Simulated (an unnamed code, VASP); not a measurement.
## AlN: VASP beside the unnamed code

Wanted: the spread between two codes on one cell, functional and k mesh. The cell is taken from a series of runs on this material, whose earlier steps may have relaxed, scaled, displaced or heated it; both programs get it as it stands.

Calculated with the unnamed code; plane waves, with VASP 6.6.1 beside it; r2SCAN with rVV10.

**1. Starting point**

The structure is hexagonal, space group P6_3mc (No. 186). Conventional cell: a = 3.113 Å, b = 3.113 Å, c = 4.981 Å, α = 90.00°, β = 90.00°, γ = 120.00°. Nearest to Al lie 4 N at 1.89 Å. Nearest to N lie 4 Al at 1.89 Å. Farther neighbours and most contacts between anions are not listed.

Coordinates:

```
Al N
1.0
     3.11300    0.00000    0.00000
    -1.55650    2.69594    0.00000
     0.00000    0.00000    4.98100
Al N
2 2
Direct
  0.33333 0.66667 0.00000
  0.66667 0.33333 0.50000
  0.33333 0.66667 0.38000
  0.66667 0.33333 0.88000
```

**2. VASP: relaxation of cell and atoms, r2SCAN with rVV10**

The relaxed volume is the usual yardstick between codes: in a stiff, nearly cubic crystal its relative difference is about their pressure difference at one cell divided by the bulk modulus.

Lines of VASP's logs that name or quote its potential files are left out.

File INCAR:

```
SYSTEM = AlN
PREC = Accurate
ENCUT = 660
EDIFF = 1E-07
NELM = 120
ISMEAR = -1
SIGMA = 0.02
LREAL = .FALSE.
ALGO = Normal
METAGGA = R2SCAN
LUSE_VDW = .TRUE.
IVDW_NL = 2
BPARAM = 11.95
CPARAM = 0.0093
LASPH = .TRUE.
NBANDS = 14
LORBIT = 11
LWAVE = .FALSE.
LCHARG = .FALSE.
ISIF = 3
IBRION = 2
NSW = 80
EDIFFG = -0.005
GGA_COMPAT = .FALSE.
NELMIN = 4
EFERMI = MIDGAP
LMIXTAU = .TRUE.
KPAR = 2
```

File POSCAR:

```
AlN
1.0
    3.1130000000      0.0000000000      0.0000000000
   -1.5565000000      2.6959370000      0.0000000000
    0.0000000000      0.0000000000      4.9810000000
Al N
2 2
Direct
    0.3333331478      0.6666666667      0.0000000000
    0.6666664812      0.3333333333      0.5000000000
    0.3333331478      0.6666666667      0.3800000000
    0.6666664812      0.3333333333      0.8800000000
```

File KPOINTS:

```
Automatic mesh
0
Gamma
9 9 4
0 0 0
```

PAW data sets: Al and N (PBE family, release 64).

Started as:

```console
mpirun -np 2 vasp_std
```

Numbers of over 12 decimals in the logs are rounded to 6 here.

The program printed:

```text
[banner, memory and clock lines left out]
running    2 mpi-ranks, on    1 nodes
 distrk:  each k-point on    1 cores,    2 groups
 distr:  one band on    1 cores,    1 groups

 POSCAR found type information on POSCAR AlN
 POSCAR found :  2 types and       4 ions
|                                                                             |
|               ----> ADVICE to this user running VASP <----                  |
|                                                                             |
|     You have switched on vdW-DFT.                                           |
|     This routine was written and supplied by Jiri Klimes. We recommend      |
|     that you carefully read and cite the following publications:            |
|       J. Klimes, D.R. Bowler, A. Michelides                                 |
|          J. Phys.: Cond Matt. 22 022201 (2010)                              |
|       J. Klimes, D.R. Bowler, A. Michelides                                 |
|          Phys. Rev. B. 83, 195131 (2011)                                    |
|     and references therein.                                                 |
|                                                                             |

|                                                                             |
|               ----> ADVICE to this user running VASP <----                  |
|                                                                             |
|     You enforced a specific xc type in the INCAR file but a different       |
|     [... a line on the potential file left out ...]
|     I HOPE YOU KNOW WHAT YOU ARE DOING!                                     |
|                                                                             |

 LDA part: xc-table for (None), standard interpolation
 POSCAR, INCAR and KPOINTS ok, starting setup
 FFT: planning ... GRIDC
 FFT: planning ... GRID_SOFT
 FFT: planning ... GRID
 WAVECAR not read
 entering main loop
       N       E                     dE             d eps       ncg     rms          rms(c)
Total rVV10 correction in eV:      0.2919473    20.3831987
Total rVV10 correction in eV:      0.2919473    20.3831987
DAV:   1     0.494030422141E+02    0.49403E+02   -0.88986E+03  1008   0.128E+03
DAV:   2    -0.415996206725E+02   -0.91003E+02   -0.82486E+02  1388   0.252E+02
DAV:   3    -0.466495893065E+02   -0.50500E+01   -0.50248E+01  1392   0.638E+01
DAV:   4    -0.466920417545E+02   -0.42452E-01   -0.42445E-01  1116   0.668E+00
DAV:   5    -0.466926111116E+02   -0.56936E-03   -0.56933E-03  1380   0.764E-01    0.125E+01
Total rVV10 correction in eV:      0.3385704    20.3831988
Total rVV10 correction in eV:      0.3385704    20.3831988
DAV:   6    -0.386357677582E+02    0.80568E+01   -0.11380E+01  1242   0.265E+01    0.556E+00
Total rVV10 correction in eV:      0.3513996    20.3831987
Total rVV10 correction in eV:      0.3513996    20.3831987
DAV:   7    -0.375642058464E+02    0.10716E+01   -0.94765E-01  1098   0.891E+00    0.314E+00
Total rVV10 correction in eV:      0.3787279    20.3831987
Total rVV10 correction in eV:      0.3787279    20.3831987
DAV:   8    -0.397410814189E+02   -0.21769E+01   -0.10874E+00  1248   0.107E+01    0.222E+00
Total rVV10 correction in eV:      0.3718557    20.3831987
Total rVV10 correction in eV:      0.3718557    20.3831987
DAV:   9    -0.378665111377E+02    0.18746E+01   -0.76681E-01  1026   0.101E+01    0.520E-01
Total rVV10 correction in eV:      0.3716334    20.3831987
Total rVV10 correction in eV:      0.3716334    20.3831987
DAV:  10    -0.378315161465E+02    0.34995E-01   -0.70653E-02  1110   0.300E+00    0.519E-01
Total rVV10 correction in eV:      0.3714471    20.3831987
Total rVV10 correction in eV:      0.3714471    20.3831987
DAV:  11    -0.379223274082E+02   -0.90811E-01   -0.17622E-02  1086   0.125E+00    0.400E-01
Total rVV10 correction in eV:      0.3718006    20.3831987
Total rVV10 correction in eV:      0.3718006    20.3831987
DAV:  12    -0.380312432975E+02   -0.10892E+00   -0.25012E-02  1008   0.182E+00    0.253E-01
Total rVV10 correction in eV:      0.3735788    20.3831987
Total rVV10 correction in eV:      0.3735788    20.3831987
DAV:  13    -0.380750799951E+02   -0.43837E-01   -0.19646E-02  1038   0.134E+00    0.105E-01
Total rVV10 correction in eV:      0.3731880    20.3831987
Total rVV10 correction in eV:      0.3731880    20.3831987
DAV:  14    -0.380761740656E+02   -0.10941E-02   -0.16803E-03  1140   0.513E-01    0.961E-02
Total rVV10 correction in eV:      0.3734653    20.3831987
Total rVV10 correction in eV:      0.3734653    20.3831987
DAV:  15    -0.380778916211E+02   -0.17176E-02   -0.77171E-04  1236   0.367E-01    0.712E-02
[...]
bond charge predicted
       N       E                     dE             d eps       ncg     rms          rms(c)
Total rVV10 correction in eV:      0.3720193    20.3831987
Total rVV10 correction in eV:      0.3720193    20.3831987
DAV:   1    -0.380816014907E+02   -0.37110E-04   -0.47440E-03  1020   0.584E-01    0.307E-02
Total rVV10 correction in eV:      0.3719961    20.3831987
Total rVV10 correction in eV:      0.3719961    20.3831987
DAV:   2    -0.380815800425E+02    0.21448E-04   -0.42217E-05  1338   0.616E-02    0.181E-02
Total rVV10 correction in eV:      0.3719918    20.3831987
Total rVV10 correction in eV:      0.3719918    20.3831987
DAV:   3    -0.380815833776E+02   -0.33351E-05   -0.17187E-05  1110   0.381E-02    0.232E-03
Total rVV10 correction in eV:      0.3719979    20.3831987
Total rVV10 correction in eV:      0.3719979    20.3831987
DAV:   4    -0.380815684257E+02    0.14952E-04   -0.36422E-06  1170   0.252E-02    0.145E-03
Total rVV10 correction in eV:      0.3719988    20.3831987
Total rVV10 correction in eV:      0.3719988    20.3831987
DAV:   5    -0.380815779813E+02   -0.95556E-05   -0.17586E-06  1080   0.164E-02    0.100E-03
Total rVV10 correction in eV:      0.3719987    20.3831987
Total rVV10 correction in eV:      0.3719987    20.3831987
DAV:   6    -0.380815740776E+02    0.39037E-05   -0.39731E-07  1074   0.714E-03    0.517E-04
Total rVV10 correction in eV:      0.3719976    20.3831987
Total rVV10 correction in eV:      0.3719976    20.3831987
DAV:   7    -0.380815751838E+02   -0.11062E-05   -0.25217E-08   762   0.199E-03    0.106E-04
Total rVV10 correction in eV:      0.3719979    20.3831987
Total rVV10 correction in eV:      0.3719979    20.3831987
DAV:   8    -0.380815739596E+02    0.12242E-05   -0.12061E-08   582   0.130E-03    0.582E-05
Total rVV10 correction in eV:      0.3719979    20.3831987
Total rVV10 correction in eV:      0.3719979    20.3831987
DAV:   9    -0.380815744651E+02   -0.50543E-06   -0.13807E-09   540   0.454E-04    0.457E-05
Total rVV10 correction in eV:      0.3719980    20.3831987
Total rVV10 correction in eV:      0.3719980    20.3831987
DAV:  10    -0.380815743225E+02    0.14257E-06   -0.36515E-10   534   0.247E-04    0.238E-05
Total rVV10 correction in eV:      0.3719980    20.3831987
Total rVV10 correction in eV:      0.3719980    20.3831987
DAV:  11    -0.380815743458E+02   -0.23311E-07   -0.25940E-10   522   0.194E-04
Total rVV10 correction in eV:      0.3719980    20.3831987
Total rVV10 correction in eV:      0.3719980    20.3831987
Total rVV10 correction in eV:      0.3719979    20.3831987
Total rVV10 correction in eV:      0.3719979    20.3831987
   6 F= -.38081574E+02 E0= -.38081574E+02  d E =-.682009E-04
[...]
7 F= -.38081577E+02 E0= -.38081577E+02  d E =-.709632E-04
[...]
8 F= -.38081580E+02 E0= -.38081580E+02  d E =-.314976E-05
 trial-energy change:   -0.000003  1 .order   -0.000000   -0.000010    0.000010
 step:   0.7184(harm=  0.5216)  dis= 0.00023  next Energy=   -38.081582 (dE=-0.465E-05)
 bond charge predicted
       N       E                     dE             d eps       ncg     rms          rms(c)
Total rVV10 correction in eV:      0.3720579    20.3831987
Total rVV10 correction in eV:      0.3720579    20.3831987
DAV:   1    -0.380815829370E+02   -0.25917E-05   -0.10316E-04  1014   0.838E-02    0.443E-03
Total rVV10 correction in eV:      0.3720458    20.3831987
Total rVV10 correction in eV:      0.3720458    20.3831987
DAV:   2    -0.380815819710E+02    0.96599E-06   -0.19687E-06  1272   0.117E-02    0.211E-03
Total rVV10 correction in eV:      0.3720435    20.3831987
Total rVV10 correction in eV:      0.3720435    20.3831987
DAV:   3    -0.380815812434E+02    0.72761E-06   -0.25734E-07  1018   0.490E-03    0.702E-04
Total rVV10 correction in eV:      0.3720457    20.3831987
Total rVV10 correction in eV:      0.3720457    20.3831987
DAV:   4    -0.380815816231E+02   -0.37977E-06   -0.71816E-08   522   0.318E-03    0.295E-04
Total rVV10 correction in eV:      0.3720459    20.3831987
Total rVV10 correction in eV:      0.3720459    20.3831987
DAV:   5    -0.380815813713E+02    0.25182E-06   -0.42083E-08   522   0.265E-03    0.120E-04
Total rVV10 correction in eV:      0.3720458    20.3831987
Total rVV10 correction in eV:      0.3720458    20.3831987
DAV:   6    -0.380815815645E+02   -0.19314E-06   -0.20109E-08   522   0.170E-03    0.123E-04
Total rVV10 correction in eV:      0.3720457    20.3831987
Total rVV10 correction in eV:      0.3720457    20.3831987
DAV:   7    -0.380815814948E+02    0.69639E-07   -0.20764E-09   522   0.455E-04
Total rVV10 correction in eV:      0.3720460    20.3831987
Total rVV10 correction in eV:      0.3720460    20.3831987
Total rVV10 correction in eV:      0.3720457    20.3831987
Total rVV10 correction in eV:      0.3720457    20.3831987
   9 F= -.38081581E+02 E0= -.38081581E+02  d E =-.438672E-05
 curvature:  -0.25 expect dE=-0.354E-06 dE for cont linesearch -0.319E-06
 trial: gam= 0.00000 g(F)=  0.720E-06 g(S)=  0.708E-06 ort =-0.380E-05 (trialstep = 0.974E+00)
 search vector abs. value=  0.143E-05
 reached required accuracy - stopping structural energy minimisation
```

From OUTCAR (step 2):

```text
ion  position               nearest neighbor table
   1  0.333  0.667  0.000-   3 1.89   4 1.89   4 1.89   4 1.89   2 3.07   2 3.07   2 3.07   2 3.07
                             2 3.07   2 3.07
   2  0.667  0.333  0.500-   4 1.89   3 1.89   3 1.89   3 1.89   1 3.07   1 3.07   1 3.07   1 3.07
                             1 3.07   1 3.07
   3  0.333  0.667  0.380-   1 1.89   2 1.89   2 1.89   2 1.89
   4  0.667  0.333  0.880-   2 1.89   1 1.89   1 1.89   1 1.89

  LATTYP: Found a hexagonal cell.
 ALAT       =     3.1130000000
 C/A-ratio  =     1.6000642467

 Subroutine GETGRP returns: Found 12 space group operations
 (whereof  6 operations were pure point group operations)

The static configuration has the point symmetry C_3v.
 The point group associated with its full space group is C_6v.

 Found     36 irreducible k-points:

   k-points           NKPTS =     36   k-points in BZ     NKDIM =     36   number of bands    NBANDS=     14

   dimension x,y,z NGX =    28 NGY =   28 NGZ =   42
   dimension x,y,z NGXF=    56 NGYF=   56 NGZF=   84

   ENCUT  =  660.0 eV  48.51 Ry    6.96 a.u.   6.52  6.52 10.43*2*pi/ulx,y,z

   NELECT =      16.0000    total number of electrons

 k-points in reciprocal lattice and weights: Automatic mesh
   0.00000000  0.00000000  0.00000000       0.003
   0.11111111 -0.00000000  0.00000000       0.019
   0.22222222 -0.00000000  0.00000000       0.019
   0.33333333  0.00000000  0.00000000       0.019
   0.44444444 -0.00000000  0.00000000       0.019
   0.11111111  0.11111111  0.00000000       0.019
   0.22222222  0.11111111  0.00000000       0.037
   0.33333333  0.11111111  0.00000000       0.037
   0.44444444  0.11111111  0.00000000       0.019
[...]
0.33333333  0.22222222  0.50000000       0.037
   0.33333333  0.33333333  0.50000000       0.006

 average (electrostatic) potential at core
       1 -74.4207       2 -74.4207       3 -62.6979       4 -62.6979

 E-fermi :   8.4190

 k-point     1 :       0.0000    0.0000    0.0000
  band No.  band energies     occupation
    ...
      4       5.0678      2.00000
      5       5.0678      2.00000
      6       5.7308      2.00000
      7       5.7308      2.00000
      8       5.9591      2.00000
      9      10.8790      0.00000
     10      13.5059      0.00000
     11      17.5762      0.00000
     12      18.0060      0.00000
     13      18.0060      0.00000
    ...

 k-point     2 :       0.1111   -0.0000    0.0000
  band No.  band energies     occupation
    ...
      4       4.3623      2.00000
      5       4.8650      2.00000
      6       5.0599      2.00000
      7       5.7042      2.00000
      8       5.8871      2.00000
      9      11.5664      0.00000
     10      14.1262      0.00000
     11      16.8126      0.00000
     12      17.0656      0.00000
     13      18.4872      0.00000
    ...

 k-point     3 :       0.2222   -0.0000    0.0000
  band No.  band energies     occupation
    ...
      4       2.8403      2.00000
      5       3.7823      2.00000
      6       4.4480      2.00000
      7       5.5736      2.00000
      8       5.6216      2.00000
      9      12.7092      0.00000
     10      14.5829      0.00000
     11      15.1181      0.00000
     12      16.7662      0.00000
     13      18.6602      0.00000
    ...

  Total       -0.0011932     -0.0011932     -0.0074727      0.0000000      0.0000000      0.0000000
  in kB       -0.0461628     -0.0461628     -0.2891000      0.0000000      0.0000000      0.0000000
  external PRESSURE =      -0.1271419 kB  Pullay stress =       0.0000000 kB

  energy-cutoff  :      660.00
  volume of cell :       41.41
      direct lattice vectors                 reciprocal lattice vectors
     3.101940235  0.000000000 -0.000000000     0.322378874  0.186125535 -0.000000000
    -1.550970117  2.686358963  0.000000000     0.000000000  0.372251071  0.000000000
     0.000000000  0.000000000  4.969825276     0.000000000  0.000000000  0.201214317

 POSITION                                       TOTAL-FORCE (eV/Angst)
 -----------------------------------------------------------------------------------
     -0.00000      1.79091      4.96565        -0.000000      0.000000      0.001931
      1.55097      0.89545      2.48074         0.000000      0.000000      0.001931
     -0.00000      1.79091      1.89271        -0.000000      0.000000     -0.001931
      1.55097      0.89545      4.37762        -0.000000      0.000000     -0.001931
 -----------------------------------------------------------------------------------
    total drift:                                0.000724     -0.000018      0.013278

  FREE ENERGIE OF THE ION-ELECTRON SYSTEM (eV)
  ---------------------------------------------------
  free  energy   TOTEN  =       -38.0815814948 eV

  energy  without entropy=      -38.0815814948  energy(sigma->0) =      -38.08158149

 reached required accuracy - stopping structural energy minimisation

 total charge
# of ion       s       p       d       tot
------------------------------------------
    1        0.369   0.453   0.000   0.821
    2        0.369   0.453   0.000   0.821
    3        1.227   2.668   0.000   3.895
    4        1.227   2.668   0.000   3.895
--------------------------------------------------
tot          3.192   6.241   0.000   9.433

[... 3 further parts left out ...]
```

CONTCAR:

```
AlN
   1.00000000000000
     3.1019402346637617    0.0000000000000000   -0.0000000000000000
    -1.5509701173318808    2.6863589631337623    0.0000000000000000
     0.0000000000000000    0.0000000000000000    4.9698252757959107
  Al              N
     2     2
Direct
     0.3333331477999977    0.6666666667000030    0.9991601175515851
     0.6666664811999965    0.3333333332999970    0.4991601175515852
     0.3333331477999977    0.6666666667000030    0.3808398824484174
     0.6666664811999965    0.3333333332999970    0.8808398824484175
```

(Part 1 of 2 ends here.)

[Lines on the potential files, build, host, timing and source positions are cut from VASP's logs without a mark.]

[Logs are printed without paths, hosts, clocks, repeated set-up lines and the standing remarks that a program may print on its own settings, such as how far it seeks lower states.]

[Hosts, paths, dates, database ids (printed as entryN), source tags and the programs' standing remarks are cut or masked in the printed files.]

[VASP runs that did not converge can be left out without a line of their own.]
